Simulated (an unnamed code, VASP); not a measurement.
# SnS2 (Berndtite-2T): VASP beside the unnamed code, part 2 of 2

One calculation is typed for both programs; each brings its own data sets. How far apart do they land? The cell is taken from a series of runs on this material, whose earlier steps may have relaxed, scaled, displaced or heated it; both programs get it as it stands.

VASP 6.6.1 and the unnamed code.

So far: The structure; VASP: zone-centre phonons, PBEsol with D3(BJ).

In doubt: the program warns that the response may not be converged on this k-mesh, which bears on the force constants and all frequencies.

## (3) the unnamed code: zone-centre phonons, PBEsol with D3(BJ)

Level of this step: the unnamed code beside VASP: Kohn-Sham DFT, plane waves, PBEsol with D3(BJ) (unnamed code).

The unnamed code runs on its PAW soft_1 files.

The same cell, functional and mesh now go to the unnamed code, which takes its cutoff from its data sets.

Contents of input.yaml:

```yaml
crystal:
  lattice:
    - [3.5802414503, 0.0, 0.0]
    - [-1.7901207252, 3.1005800477, 0.0]
    - [0.0, 0.0, 5.2597160822]
  atoms:
    - { symbol: S, position: [0.3333333333, 0.6666666667, 0.2796198805] }
    - { symbol: S, position: [0.6666666667, 0.3333333333, 0.7203801195] }
    - { symbol: Sn, position: [0.0, 0.0, 0.0] }
kpoints:
  mp_grid: { grid: [12, 12, 8] }
hamiltonian:
  xc: pbesol
  dispersion: d3bj
  pseudopotentials: { kind: paw, paw: { folder: soft_1 }, xc_functional: pbe }
scf:
  occupations: { method: fixed }
output:
  eigenvalues: true
phonons:
  method: dfpt
  dielectric: true
  rigid_motions: translations
```

Launch:

```console
$ dft run input.yaml --threads 4 --pin off --max-ram 10240MiB --backend cpu --events-out ev --progress --plain --runs-dir out
```

Numbers of over 12 decimals in the logs are rounded to 6 here.

Log:

```text
Engine: dft, x86_64-unknown-linux-gnu
Pseudopotentials: kind: paw
Pseudopotential: S, paw, valence charge 6, recommended cutoff 420 eV (normal), soft_1/S.paw
Pseudopotential: Sn, paw, valence charge 14, recommended cutoff 420 eV (normal), soft_1/Sn.paw
Functional definition: PBEsol
  exchange = pbesol_x
  correlation = pbesol_c
Crystal: 3 atoms, lattice volume = 58.387 Å³
Basis set: ecut = 420 eV, 1139 PW (Γ), exchange–correlation on 48×48×72 points (8 copies of the dense FFT grid, shifted against one another)
Bands: 17, of which v1, the nominal top of the filled ones, is band 13 counted from 1 (12 counted from 0)
Symmetry: 12 space group operations
k-points: 320 of 1152 (irreducible under 2 space group operations, time reversal used)
Non-local potential: S, projectors of the file, l = 0: 2, l = 1: 2, l = 2: 1
Non-local potential: Sn, projectors of the file, l = 0: 2, l = 1: 2, l = 2: 2, l = 3: 1
PAW form: soft (Blöchl's): semilocal exchange-correlation on the pseudo side does not see the compensation charge
PAW frozen core: S, regenerated for the run's functional, and the local potential with it (the file was generated under x = pbe(κ = 0.804, μ = 0.219515), c = pbe(β = 0.066725))
PAW frozen core: Sn, regenerated for the run's functional, and the local potential with it (the file was generated under x = pbe(κ = 0.804, μ = 0.219515), c = pbe(β = 0.066725))
PAW one-centre angular grid: S, 110 points (default); XC on 64 Gauss nodes
PAW one-centre angular grid: Sn, 590 points (default); XC on 64 Gauss nodes
Initial density: superposition of atomic densities (chi_scale 0.1, normalization cell, long waves kept (reshape's long-wave potential 0.04 eV rms))
Initial wavefunctions: pseudopotential atomic-orbital guess
Functional: x = pbesol(κ = 0.804, μ = 0.123457), c = pbesol(β = 0.046)
SCF iter   1: F=—  HF=-7721.954935 eV  |F-HF|=—  |Δ(HF+E_count)|=         —  Δρ=3.39e-2  dr2=8.39e-1  ethr=3.10e-3  ⟨swp⟩=5.0  Hψ=26937  notcnv=0  defer=581
preconditioner: auto → Resta (q_TF=auto, 2.384 Å⁻¹)  ε∞=3.3  [insulator: Δε(μ)=0.739 eV  Ē_g=16.390 eV  n_scr=20 (ndim 8)  ℏωp=24.8 eV  f_vac=0.000  ε∞_Penn≈3.3]
SCF iter   2: F=—  HF=-7721.752921 eV  |F-HF|=—  |Δ(HF+E_count)|=   2.02e-1  Δρ=1.74e-2  dr2=1.72e-1  ethr=3.10e-3  ⟨swp⟩=2.0  Hψ=8595  notcnv=0  defer=613
SCF iter   3: F=—  HF=-7721.718176 eV  |F-HF|=—  |Δ(HF+E_count)|=   3.47e-2  Δρ=3.64e-3  dr2=5.19e-3  ethr=6.63e-4  ⟨swp⟩=2.0  Hψ=7756  notcnv=0  defer=630
SCF iter   4: F=—  HF=-7721.718711 eV  |F-HF|=—  |Δ(HF+E_count)|=   5.34e-4  Δρ=8.78e-4  dr2=5.74e-4  ethr=1.99e-5  ⟨swp⟩=2.1  Hψ=10264  notcnv=0  defer=633
SCF iter   5: F=—  HF=-7721.718644 eV  |F-HF|=—  |Δ(HF+E_count)|=   6.70e-5  Δρ=2.75e-4  dr2=6.16e-5  ethr=2.21e-6  ⟨swp⟩=2.0  Hψ=10245  notcnv=0  defer=635
SCF iter   6: F=—  HF=-7721.718675 eV  |F-HF|=—  |Δ(HF+E_count)|=   3.17e-5  Δρ=1.51e-4  dr2=2.68e-5  ethr=2.37e-7  ⟨swp⟩=3.0  Hψ=11675  notcnv=0  defer=630
SCF iter   7: F=—  HF=-7721.718668 eV  |F-HF|=—  |Δ(HF+E_count)|=   7.33e-6  Δρ=5.02e-5  dr2=2.68e-6  ethr=1.03e-7  ⟨swp⟩=2.2  Hψ=6855  notcnv=0  defer=171
SCF iter   8: F=—  HF=-7721.718668 eV  |F-HF|=—  |Δ(HF+E_count)|=   4.62e-7  Δρ=4.12e-6  dr2=1.10e-8  ethr=1.03e-8  ⟨swp⟩=2.0  Hψ=7338  notcnv=0  defer=17
SCF iter   9: F=—  HF=-7721.718668 eV  |F-HF|=—  |Δ(HF+E_count)|=   1.99e-8  Δρ=9.14e-7  dr2=8.55e-10  ethr=4.23e-11  ⟨swp⟩=2.6  Hψ=10292  notcnv=0  defer=17
SCF iter  10: F=-7721.718668 eV  HF=-7721.718668 eV  |F-HF|=8.19e-12  |Δ(HF+E_count)|=  5.81e-10  Δρ=1.59e-7  dr2=2.14e-11  ethr=1.00e-12  ⟨swp⟩=11.0  Hψ=40021  notcnv=0
SCF 1 converged in 10 iterations: F = -7721.718668 eV  dr2 = 2.14e-11
  greatest PAW one-centre occupation: 0.994 electrons in one spin orbital (limit 2), on the Sn atom at site 2 (counted from 0), in its partial waves of l = 2
DFPT response loops at Γ: preconditioner auto → Resta (q_TF=auto, 2.384 Å⁻¹)  ε∞=9.8 (no band partly filled); β = 1.00, the filter's whole step (`scf.mixing.beta` (0.50) is not read by the response loops at its default; to damp them type it under 1.00, their step now; it binds the ground state too); Broyden in place of MSR1
── the response to a field inside a basis, on 12×12×8 k-points: an SCF that follows is theirs, and a resumed run solves both again ──
Bands: 14, of which v1, the nominal top of the filled ones, is band 13 counted from 1 (12 counted from 0)
k-points: 312 of 1152 (irreducible under 4 space group operations)
Initial density: handed on by an earlier stage of this run
Initial wavefunctions: pseudopotential atomic-orbital guess (no wavefunctions were taken with the density)
Eigensolver: Dense (312 Hₖ)
SCF iter   1: F=—  HF=-7721.710216 eV  |F-HF|=—  |Δ(HF+E_count)|=         —  Δρ=1.18e-4  dr2=1.23e-6  ethr=1.00e-1
preconditioner: auto → Resta (q_TF=auto, 2.384 Å⁻¹)  ε∞=4.3  [insulator: Δε(μ)=0.667 eV  Ē_g=13.722 eV  n_scr=20 (ndim 8)  ℏωp=24.8 eV  f_vac=0.001  ε∞_Penn≈4.3]
SCF iter   2: F=—  HF=-7721.710218 eV  |F-HF|=—  |Δ(HF+E_count)|=   2.03e-6  Δρ=6.25e-5  dr2=3.83e-7  ethr=4.73e-9
SCF iter   3: F=-7721.710219 eV  HF=-7721.710219 eV  |F-HF|=1.77e-10  |Δ(HF+E_count)|=   8.31e-7  Δρ=5.17e-6  dr2=1.02e-8  ethr=1.47e-9
SCF 1 converged in 3 iterations: F = -7721.710219 eV  dr2 = 1.02e-8
DFPT response loops at Γ: preconditioner auto → Resta (q_TF=auto, 2.384 Å⁻¹)  ε∞=9.5 (no band partly filled); β = 1.00, the filter's whole step (`scf.mixing.beta` (0.50) is not read by the response loops at its default; to damp them type it under 1.00, their step now; it binds the ground state too); Broyden in place of MSR1
WARN: field response: ε∞ stands inside a basis, on 12×12×8 points; the force constants stand on the 12×12×8 k-mesh, whose period is 11.98 times the interband length at k = (0.0000, 0.0000, 0.0000), direct gap 1.467 eV, under 14: take them and everything formed from them as unconverged, and compare with a denser kpoints.mp_grid
SCF converged after 10 iterations
Free energy (F): -7721.718668 eV
Harris-Foulkes:  -7721.718668 eV  (|F-HF|=8.19e-12)
Internal energy: -7721.718668 eV  (E = F + TS)
E sigma→0 (E₀):  -7721.718668 eV
Fermi energy:    9.349218 eV
--- Per-component energies (eV) ---
  E_band       = -66.780887
  E_kinetic    = 383.161742
  E_local      = -1429.732315  (includes V_loc(G=0)·N_el)
  E_nonlocal   = 217.482190
  E_hartree    = 677.900420
  E_xc         = -301.632444
  E_vxc        = -246.998279  (∫ρ·V_xc dr)
  E_paw        = -5483.091433  (= ΣΔE_a)
  E_vpaw       = -346.495219  (= ΣTr[D̂ρ^β])
  E_aug_tail   = 0.000298  (compensation charges beyond the density's cutoff)
  E_ewald      = -1785.213162
  E_disp       = -1.002703  (pairwise vdW)
  E_core_change = 0.408738  (= ΣΔE_core)
  E_smearing   = -0.000000  (= −TS)
  E_closure    = 0.000000  (closes the sum)
  Σ components = -7721.718668   (vs F -7721.718668, Δ=0.00e0)
--- Band table (eV; the first three rows and the last of 320) ---
  k-point 0: bands = [... 9 lower, 8.0437, 8.0498, 8.0498, 9.3102, 10.7777, 12.1749, 14.3185, 14.3185]
  k-point 1: bands = [... 9 lower, 7.9086, 8.2101, 8.2101, 8.7669, 11.1755, 12.2279, 14.1938, 14.1938]
  k-point 2: bands = [... 9 lower, 7.8074, 7.8074, 8.3740, 8.3740, 11.7591, 12.3594, 13.9195, 13.9195]
  k-point 319: bands = [... 9 lower, 4.5072, 5.2474, 8.3875, 8.5944, 11.8290, 13.9443, 14.3829, 15.3058]
--- Phonons (Γ-DFPT): 4 representative perturbations + reference, on 320 of 1152 k-points (Σ response iterations 12) ---
  k mesh reduced under 2 symmetry operations, with k and −k counted as one. Each operation leaves every solved perturbation unchanged. A smaller set is not considered because the run solves the response to a homogeneous field
  ASR residual: 9.288e-5 → 0.000e0 eV/Å²; symmetrization residual: 5.913e-6 eV/Å²
  pairwise dispersion correction: d3bj (s6 = 1.0, s8 = 2.9491, a1 = 0.4466, a2_bohr = 6.1742), with the weights of each atom's references fixed at the reference crystal's, and the forces and stress that the weights' published response gives there kept as a pressure on the atom's counted neighbours (hamiltonian.dispersion)
  ASR residual per site (eV/Å²): 3.52e-5 3.52e-5 9.29e-5
  Γ frequencies (cm⁻¹): 0.00 0.00 0.00 222.61 222.61 248.60 248.60 329.60 344.25
  ε∞ (high-frequency dielectric tensor):
       10.861904    -0.000000    -0.000000
       -0.000000    10.861904     0.000000
       -0.000000     0.000000    11.729685
  ε⁰ (static dielectric tensor: ions relaxed, cell fixed):
       21.127183    -0.000000    -0.000000
       -0.000000    21.127183     0.000000
       -0.000000     0.000000    13.179804
  ε⁰ − ε∞ (ionic part):
       10.265279     0.000000     0.000000
        0.000000    10.265279     0.000000
        0.000000     0.000000     1.450119
  softest optical mode at Γ: 222.61 cm⁻¹; the repairs (sum rule, projections) moved no ω² at Γ by more than (0.87 cm⁻¹)²
  Born effective charges Z* (e; rows j = field, columns β = displacement):
    site 0:
        -2.50646    0.00000    0.00000
         0.00000   -2.50646   -0.00000
         0.00000   -0.00000   -1.45681
    site 1:
        -2.50646    0.00000    0.00000
         0.00000   -2.50646   -0.00000
         0.00000   -0.00000   -1.45681
    site 2:
         5.01292   -0.00000   -0.00000
        -0.00000    5.01292    0.00000
        -0.00000    0.00000    2.91363
  Z* charge neutrality: 1.666e-3 e pre-enforcement
  solved inside a basis spanned on kpoints, on 12×12×8 k-points, its susceptibility summed on 20×20×12: ε∞ is read to err by 4.0e-2, Z* by 2.2e-2 e (field_mesh: kpoints solves on kpoints); Z* is corrected for what the basis lacks
  optical modes at Γ without the LO–TO term, one row a degenerate level:
      ω (cm⁻¹)  modes    IR ((D/Å)²/amu)
        222.61      2            27.8509
        248.60      2             0.0000
        329.60      1             0.0000
        344.25      1             4.7043
  optical modes at Γ + LO–TO along q̂ = [1.0000, 0.0000, 0.0000]:
      ω (cm⁻¹)  modes    IR ((D/Å)²/amu)
        222.61      1            13.9255
        248.60      2             0.0000
[...]
optical modes at Γ + LO–TO along q̂ = [0.0000, 1.0000, 0.0000]:
      ω (cm⁻¹)  modes    IR ((D/Å)²/amu)
[...]
248.60      2             0.0000
        310.46      1            13.9255
        329.60      1             0.0000
        344.25      1             4.7043
  optical modes at Γ + LO–TO along q̂ = [0.0000, 0.0000, 1.0000]:
      ω (cm⁻¹)  modes    IR ((D/Å)²/amu)
        222.61      2            27.8509
        248.60      2             0.0000
        329.60      1             0.0000
        364.90      1             4.7043
```

Wall time 3.4 min (4 threads of AMD EPYC (Zen 3), shared host); peak memory 1.9 GiB.

The column dr2 measures how far the density is from self-consistency, as an energy; F and HF (Harris–Foulkes) agree once it is small.

## (4) Comparison

Known differences besides the potentials themselves: fixed occupations in the unnamed code, narrow Gaussian smearing in VASP; the cutoff is 420 eV in the unnamed code and 500 eV in VASP; the unnamed code makes its cores anew for this functional, VASP keeps those of its PBE data sets; the unnamed code takes the dispersion share of the force constants at frozen C6 weights, VASP differentiates the full forces; VASP uses finite displacements, the unnamed code perturbation theory. Total energies have different zeros and are not compared.

The two programs side by side:

```
                  quantity  unnamed  VASP  difference
optical mode 1 to 2 (cm⁻¹)   222.6  221.0     +0.74 %
optical mode 3 to 4 (cm⁻¹)   248.6  247.8     +0.32 %
     optical mode 5 (cm⁻¹)   329.6  330.2     -0.18 %
     optical mode 6 (cm⁻¹)   344.2  344.3     +0.00 %
```

Modes are paired by rising frequency, not by their patterns, so a pair may set unlike modes beside each other; they are those without the splitting of longitudinal modes.

## (5) Results

- r.m.s. difference of the optical zone-centre modes, each program's sorted by frequency (zone-centre phonons, PBEsol with D3(BJ)): 1.1 cm⁻¹
- difference in optical mode 1 to 2 (zone-centre phonons, PBEsol with D3(BJ)): +0.7 %

The r.m.s. difference of the optical zone-centre modes, each program's sorted by frequency is 1.1 cm⁻¹ (zone-centre phonons, PBEsol with D3(BJ)). Among the rows given in per cent, the largest difference of the zone-centre phonons, PBEsol with D3(BJ) pair is in optical mode 1 to 2, +0.7 %. How closely two codes agree says nothing of how well the functional describes the real material.

[Lines on the potential files, build, host, timing and source positions are cut from VASP's logs without a mark.]

[Logs are printed without paths, hosts, clocks, repeated set-up lines and the standing remarks that a program may print on its own settings, such as how far it seeks lower states.]

[Hosts, paths, dates, database ids (printed as entryN), source tags and the programs' standing remarks are cut or masked in the printed files.]

[VASP runs that did not converge can be left out without a line of their own.]
